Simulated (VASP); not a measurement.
# YAu (P4/mmm) in VASP: notebook, part 2 of 2

VASP 6.6.1. The steps go on from the part before.

### Step 3. Single point, r2SCAN

Contents of POSCAR:

```
YAu
1.0
    3.4477076006      0.0000000000      0.0000000000
    0.0000000000      3.4477076006      0.0000000000
    0.0000000000      0.0000000000      3.7924783607
Y Au
1 1
Direct
    0.5000000000      0.5000000000      0.5000000000
    0.0000000000      0.0000000000      0.0000000000
```

Contents of INCAR.step1:

```
SYSTEM = YAu
PREC = Accurate ; ENCUT = 520
ISMEAR = 0 ; SIGMA = 0.15
LREAL = .False. ; LASPH = .True.
NELM = 100 ; NBANDS = 18
GGA = PE ; ALGO = Normal
EDIFF = 1E-4 ; LWAVE = .True.
LCHARG = .False.
```

Contents of INCAR.step2:

```
SYSTEM = YAu
PREC = Accurate ; ENCUT = 520
EDIFF = 1E-7 ; ISMEAR = 0
SIGMA = 0.15 ; LREAL = .False.
LASPH = .True. ; NELM = 100
ALGO = Normal ; ISIF = 2
LWAVE = .False. ; LCHARG = .False.
METAGGA = R2SCAN ; LMIXTAU = .True.
NBANDS = 18 ; ISTART = 1
```

Contents of KPOINTS:

```
Automatic mesh
0
Gamma
  16 16 16
  0 0 0
```

Potentials or basis: VASP PAW PBE potentials, release 64 (Y_sv, Au).

Launch:

```sh
> cat potpaw_PBE.64/Y_sv/POTCAR potpaw_PBE.64/Au/POTCAR > POTCAR
> cp INCAR.step1 INCAR
> mpirun -np 1 vasp_std > vasp.out
> cp INCAR.step2 INCAR
> mpirun -np 1 vasp_std > vasp.out
```

OUTCAR:

```text
SYSTEM = YAu
   PREC = Accurate
   ENCUT = 520
   EDIFF = 1E-7
   ISMEAR = 0
   LREAL = .False.
   LASPH = .True.
   NELM = 100
   ISIF = 2
   METAGGA = R2SCAN
   ISTART = 1

 ion  position               nearest neighbor table
   1  0.500  0.500  0.500-   2 3.09   2 3.09   2 3.09   2 3.09   2 3.09   2 3.09   2 3.09   2 3.09

   2  0.000  0.000  0.000-   1 3.09   1 3.09   1 3.09   1 3.09   1 3.09   1 3.09   1 3.09   1 3.09

  LATTYP: Found a simple tetragonal cell.
 ALAT       =     3.4477076006
 C/A-ratio  =     1.1000000000

  Lattice vectors:

 A1 = (   3.4477076006,   0.0000000000,   0.0000000000)
 A2 = (   0.0000000000,   3.4477076006,   0.0000000000)
 A3 = (   0.0000000000,   0.0000000000,   3.7924783607)

Analysis of symmetry for initial positions (statically):
=====================================================================
 Subroutine PRICEL returns:
 Original cell was already a primitive cell.

 Routine SETGRP: Setting up the symmetry group for a
 simple tetragonal supercell.

 Subroutine GETGRP returns: Found 16 space group operations
 (whereof 16 operations were pure point group operations)
 out of a pool of 16 trial point group operations.

The static configuration has the point symmetry D_4h.
[... 161 lines left out ...]

 E-fermi :   6.3903     XC(G=0): -11.8671

 val. band max:        6.3839661205   @ k =   0.3750   0.3750   0.0625
 cond. band min:       6.3903409001   @ k =   0.3125   0.1250   0.1875
 fundamental gap:      0.0063747796
 Fermi energy:         6.3903291859

 k-point     1 :       0.0000    0.0000    0.0000
  band No.  band energies     occupation
      1     -38.2691      2.00000
      2     -17.5114      2.00000
      3     -17.4116      2.00000
      4     -17.4116      2.00000
      5      -1.5899      2.00000
      6       0.3456      2.00000
[... 481 lines left out ...]
      5       0.6733      2.00000
      6       0.9189      2.00000
[... 10 lines left out ...]
     17      16.4001      0.00000
     18      17.2840      0.00000

 [... further k-points ...]

------------------------ aborting loop because EDIFF is reached ----------------------------------------

  FORCE on cell =-STRESS in cart. coord.  units (eV):
  Direction    XX          YY          ZZ          XY          YZ          ZX
  --------------------------------------------------------------------------------------
  -------------------------------------------------------------------------------------
  Total        1.0848264      1.0848264     -0.4450899      0.0000000      0.0000000     -0.0000000
  in kB       38.5555455     38.5555455    -15.8188295      0.0000000      0.0000000     -0.0000000
  external PRESSURE =      20.4307539 kB  Pullay stress =       0.0000000 kB

 VOLUME and BASIS-vectors are now :
 -----------------------------------------------------------------------------
  energy-cutoff  :      520.00
  volume of cell :       45.08
      direct lattice vectors                 reciprocal lattice vectors
     3.447707601  0.000000000  0.000000000     0.290047799  0.000000000  0.000000000
     0.000000000  3.447707601  0.000000000     0.000000000  0.290047799  0.000000000
     0.000000000  0.000000000  3.792478361     0.000000000  0.000000000  0.263679817

 POSITION                                       TOTAL-FORCE (eV/Angst)
 -----------------------------------------------------------------------------------
      1.72385      1.72385      1.89624         0.000000      0.000000      0.000000
      0.00000      0.00000      0.00000         0.000000      0.000000      0.000000
 -----------------------------------------------------------------------------------
    total drift:                               -0.000000      0.000000      0.000000

  FREE ENERGIE OF THE ION-ELECTRON SYSTEM (eV)
  ---------------------------------------------------
  free  energy   TOTEN  =       -72.7081237518 eV

  energy  without entropy=      -72.6965536001  energy(sigma->0) =      -72.70233868
```

OUTCAR.step1:

```text
SYSTEM = YAu
   PREC = Accurate
   ENCUT = 520
   ISMEAR = 0
   LREAL = .False.
   LASPH = .True.
[... 728 lines left out ...]
      1.72385      1.72385      1.89624         0.000000      0.000000      0.000000
      0.00000      0.00000      0.00000         0.000000      0.000000      0.000000
 -----------------------------------------------------------------------------------
    total drift:                               -0.000000      0.000000      0.000000

  FREE ENERGIE OF THE ION-ELECTRON SYSTEM (eV)
  ---------------------------------------------------
  free  energy   TOTEN  =       -11.3508981760 eV

  energy  without entropy=      -11.3379218559  energy(sigma->0) =      -11.34441002
```

OSZICAR.step1:

```text
N       E                     dE             d eps       ncg     rms          rms(c)
DAV:   1     0.103468518577E+03    0.10347E+03   -0.11294E+04 14908   0.117E+03
DAV:   2    -0.742897104050E+01   -0.11090E+03   -0.10730E+03 17760   0.263E+02
DAV:   3    -0.119873433302E+02   -0.45584E+01   -0.45019E+01 21114   0.408E+01
DAV:   4    -0.121228221091E+02   -0.13548E+00   -0.13504E+00 17966   0.569E+00
DAV:   5    -0.121252442820E+02   -0.24222E-02   -0.24214E-02 18002   0.669E-01    0.332E+01
DAV:   6    -0.114794323169E+02    0.64581E+00   -0.17665E+00 15506   0.976E+00    0.179E+01
DAV:   7    -0.113586803868E+02    0.12075E+00   -0.43576E-01 17272   0.390E+00    0.672E+00
DAV:   8    -0.113556444602E+02    0.30359E-02   -0.98324E-02 17184   0.229E+00    0.108E+00
DAV:   9    -0.113510353426E+02    0.46091E-02   -0.26322E-02 15764   0.111E+00    0.475E-01
DAV:  10    -0.113508787373E+02    0.15661E-03   -0.90335E-04 15932   0.192E-01    0.737E-02
DAV:  11    -0.113508981760E+02   -0.19439E-04   -0.61915E-05  9604   0.618E-02
   1 F= -.11350898E+02 E0= -.11344410E+02  d E =-.129763E-01
```

Run time: 9.4 min. Hardware: 1 thread of Intel Xeon 6975P-C (Granite Rapids), shared host; peak memory 0.49 GiB.

Results:

```yaml
Free_energy: -72.7081 eV
Pressure: 2.0 GPa
Band_gap_on_the_k_mesh: zero (bands 11 and 12 overlap by 2.76 eV)
```

Caveat: the stress differs along the axes, from -2 to 4 GPa; the PAW data sets were made with another functional, which shifts forces and pressure a little; spin-orbit coupling is left out, which moves the levels of the heavy elements.
